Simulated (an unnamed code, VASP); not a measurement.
# CaHCl in two plane-wave programs, part 3 of 3

One calculation is typed for both programs; each brings its own data sets and cutoff. How far apart do they land?  The structure shown is the end of the VASP relaxation below.

VASP 6.6.1 and the unnamed code.

So far: Set-up; VASP: relaxation, LDA; the unnamed code: single point, LDA; Differences; the unnamed code: band structure, LDA.

## 6. VASP: band structure, LDA

Level of this step: LDA; plane waves and PAW (Cl, Ca_pv, H) (VASP).

The same cell, functional (in two slightly different forms), mesh and smearing now go to VASP, with its own data sets and cutoff.

INCAR

```
SYSTEM = CaHCl
PREC = Normal
ENCUT = 300
EDIFF = 1E-06
NELM = 120
ISMEAR = 0
SIGMA = 0.05
LREAL = Auto
ALGO = Fast
GGA = CA
NBANDS = 88
LORBIT = 11
LWAVE = .TRUE.
LCHARG = .TRUE.
IDIPOL = 3
LDIPOL = .TRUE.
DIPOL = 0.5 0.5 0.5
LVHAR = .TRUE.
LVACPOTAV = .TRUE.
LELF = .TRUE.
NEDOS = 1500
```

POSCAR

```
CaHCl
1.0
    3.8510000000      0.0000000000      0.0000000000
    0.0000000000      3.8510000000      0.0000000000
    0.0000000000      0.0000000000     32.9072100000
Cl Ca H
6 6 6
Direct
    0.5000000000      0.0000000000      0.7637170031
    0.0000000000      0.5000000000      0.6262184194
    0.5000000000      0.0000000000      0.5680003360
    0.0000000000      0.5000000000      0.4319996640
    0.5000000000      0.0000000000      0.3737815806
    0.0000000000      0.5000000000      0.2362829969
    0.0000000000      0.5000000000      0.7315833695
    0.5000000000      0.0000000000      0.6558952479
    0.0000000000      0.5000000000      0.5383454022
    0.5000000000      0.0000000000      0.4616545978
    0.0000000000      0.5000000000      0.3441047521
    0.5000000000      0.0000000000      0.2684166305
    0.5000000000      0.5000000000      0.6938646918
    0.0000000000      0.0000000000      0.6938646918
    0.5000000000      0.5000000000      0.5000000000
    0.0000000000      0.0000000000      0.5000000000
    0.5000000000      0.5000000000      0.3061353082
    0.0000000000      0.0000000000      0.3061353082
```

KPOINTS

```
Automatic mesh
0
Gamma
6 6 1
0 0 0
```

KPOINTS_OPT

```
Line mode
14
Line-mode
Reciprocal
  0.50000000   0.50000000   0.00000000 M
  0.00000000   0.00000000   0.00000000 GAMMA

  0.00000000   0.00000000   0.00000000 GAMMA
  0.00000000   0.50000000   0.00000000 X

  0.00000000   0.50000000   0.00000000 X
  0.50000000   0.50000000   0.00000000 M
```

Potentials, in the order of the species: Cl, Ca_pv and H (LDA family, release 64).

Launch:

```bash
$ mpirun -np 4 vasp_std
```

Numbers of over 12 decimals in the logs are rounded to 6 here.

The program printed:

```text
[banner, memory and clock lines left out]
running    4 mpi-ranks, on    1 nodes
[...]
LDA part: xc-table for (Slater(with rela. corr.)+CA(PZ))
 , standard interpolation
 POSCAR, INCAR and KPOINTS ok, starting setup
[...]
entering main loop
       N       E                     dE             d eps       ncg     rms          rms(c)
DAV:   1     0.126160298661E+04    0.12616E+04   -0.21598E+04  2256   0.114E+03
DAV:   2     0.316118009764E+03   -0.94548E+03   -0.86798E+03  1768   0.445E+02
DAV:   3    -0.218530225377E+02   -0.33797E+03   -0.31454E+03  2104   0.173E+02
DAV:   4    -0.768309191052E+02   -0.54978E+02   -0.53992E+02  2648   0.864E+01
[...]
RMM:  21    -0.763903648669E+02   -0.11986E-04   -0.28257E-06  2233   0.651E-03    0.717E-04
RMM:  22    -0.763903706955E+02   -0.58286E-05   -0.17748E-06  2118   0.550E-03    0.509E-04
RMM:  23    -0.763903716204E+02   -0.92491E-06   -0.15173E-06  1997   0.543E-03
|                                                                             |
[...]
|     workfunction values.                                                    |
|                                                                             |

   1 F= -.76390372E+02 E0= -.76390372E+02  d E =-.970788E-12
 Start KPOINTS_OPT (optional k-point list driver)
k-point batch [1-10\42]
       N       E                     dE             ncg
DAV:   1     0.199165262405E+04   -0.16094E+05     2248
DAV:   2    -0.728343676018E+04   -0.92751E+04     1768
DAV:   3    -0.105891774344E+05   -0.33057E+04     2056
DAV:   4    -0.111229693426E+05   -0.53379E+03     2752
[...]
DAV:   9    -0.111512570625E+05   -0.13248E-03     2880
DAV:  10    -0.111512570736E+05   -0.11068E-04     2864
DAV:  11    -0.111512570741E+05   -0.55515E-06     1512
[...]
k-point batch [41-42\42]
       N       E                     dE             ncg
DAV:   1     0.186758595346E+05   -0.49450E+04      456
DAV:   2     0.168670095382E+05   -0.18088E+04      352
DAV:   3     0.162595494207E+05   -0.60746E+03      408
DAV:   4     0.161633664135E+05   -0.96183E+02      536
[...]
DAV:   9     0.161585805092E+05   -0.19553E-04      592
DAV:  10     0.161585805077E+05   -0.15694E-05      592
DAV:  11     0.161585805076E+05   -0.77926E-07      336
 writing wavefunctions
```

From OUTCAR (step 6):

```text
  Total       -9.5256394     -9.5256394     -1.8958098      0.0000000      0.0000000      0.0000000
  in kB      -31.2727894    -31.2727894     -6.2239664      0.0000000      0.0000000      0.0000000
  external PRESSURE =     -22.9231817 kB  Pullay stress =       0.0000000 kB

 POSITION                                       TOTAL-FORCE (eV/Angst)
 -----------------------------------------------------------------------------------
      1.92550      0.00000     25.13180         0.000000     -0.000000     -0.022187
      0.00000      1.92550     20.60710        -0.000000     -0.000000     -0.009819
      1.92550      0.00000     18.69131        -0.000000     -0.000000      0.003035
      0.00000      1.92550     14.21590         0.000000      0.000000     -0.003035
      1.92550      0.00000     12.30011         0.000000      0.000000      0.009819
      0.00000      1.92550      7.77541         0.000000      0.000000      0.022187
      0.00000      1.92550     24.07437         0.000000     -0.000000     -0.017345
      1.92550      0.00000     21.58368         0.000000      0.000000      0.009275
      0.00000      1.92550     17.71545         0.000000      0.000000     -0.008717
      1.92550      0.00000     15.19176         0.000000      0.000000      0.008717
      0.00000      1.92550     11.32353        -0.000000     -0.000000     -0.009275
      1.92550      0.00000      8.83284         0.000000      0.000000      0.017345
      1.92550      1.92550     22.83315         0.000000      0.000000      0.000583
      0.00000      0.00000     22.83315         0.000000      0.000000      0.000583
[...]
-----------------------------------------------------------------------------------
    total drift:                                0.000000      0.000000     -0.000000

  FREE ENERGIE OF THE ION-ELECTRON SYSTEM (eV)
  ---------------------------------------------------
  free  energy   TOTEN  =       -76.3903716204 eV

  energy  without entropy=      -76.3903716204  energy(sigma->0) =      -76.39037162

[... 1 part as in an earlier step ...]

[... 2 further parts left out ...]
[key lines of the parts left out:]
E-fermi :  -1.2559
```

## 7. Comparison

Compared:

| quantity | unnamed code | VASP | difference |
| --- | --- | --- | --- |
| gap over the path points (eV) | 3.706 | 3.710 | -0.004 |

Levels at points of the path, from each program's valence-band top (eV; 4 filled, then empty):

| k (reciprocal lattice) | unnamed code | VASP |
| --- | --- | --- |
| 0.500 0.500 0.000 | -0.71 -0.71 -0.56 -0.56 4.46 4.46 4.84 | -0.72 -0.72 -0.57 -0.57 4.46 4.46 4.84 |
| 0.462 0.462 0.000 | -0.70 -0.70 -0.56 -0.55 4.49 4.50 4.85 | -0.71 -0.71 -0.57 -0.56 4.49 4.50 4.85 |
| 0.423 0.423 0.000 | -0.67 -0.66 -0.56 -0.51 4.55 4.61 4.87 | -0.68 -0.67 -0.57 -0.52 4.55 4.61 4.87 |
| 0.346 0.346 0.000 | -0.54 -0.52 -0.51 -0.37 4.71 4.81 4.91 | -0.55 -0.52 -0.51 -0.38 4.71 4.80 4.91 |
| 0.308 0.308 0.000 | -0.46 -0.45 -0.42 -0.28 4.80 4.80 4.95 | -0.46 -0.45 -0.43 -0.28 4.79 4.79 4.95 |
| 0.231 0.231 0.000 | -0.33 -0.31 -0.23 -0.10 4.66 4.88 5.05 | -0.33 -0.31 -0.23 -0.10 4.66 4.88 5.05 |
| 0.192 0.192 0.000 | -0.28 -0.21 -0.15 -0.04 4.61 4.84 4.90 | -0.29 -0.22 -0.15 -0.04 4.61 4.83 4.91 |
| 0.154 0.154 0.000 | -0.24 -0.15 -0.10 -0.01 4.52 4.62 4.68 | -0.24 -0.15 -0.10 -0.01 4.53 4.62 4.69 |
| 0.077 0.077 0.000 | -0.16 -0.11 -0.09 -0.03 3.93 4.15 4.34 | -0.17 -0.11 -0.08 -0.03 3.93 4.16 4.34 |
| 0.038 0.038 0.000 | -0.15 -0.12 -0.11 -0.06 3.76 4.01 4.20 | -0.16 -0.12 -0.10 -0.06 3.77 4.01 4.21 |

At this near-relaxed geometry the largest component of a force difference is 11 meV/Å. Among the levels compared (up to four filled and three empty ones at each point), filled levels agree within 8 meV and empty ones within 7 meV.

## 8. Outcome

| Quantity | Value |
| --- | --- |
| difference in gap on the k mesh (single point, LDA) | -0.0013 eV |
| difference in gap over the path points (band structure, LDA) | -0.0041 eV |

In words: The difference in gap over the path points is -0.0041 eV (band structure, LDA), within the 0.08 eV picked in this series as the mark of a large difference. Differences of this kind measure data sets and numerical settings, not the functional's error against experiment.

[Lines on the potential files, build, host, timing and source positions are cut from VASP's logs without a mark.]

[Logs are printed without paths, hosts, clocks, repeated set-up lines and the standing remarks that a program may print on its own settings, such as how far it seeks lower states.]

[Hosts, paths, dates, database ids (printed as entryN), source tags and the programs' standing remarks are cut or masked in the printed files.]
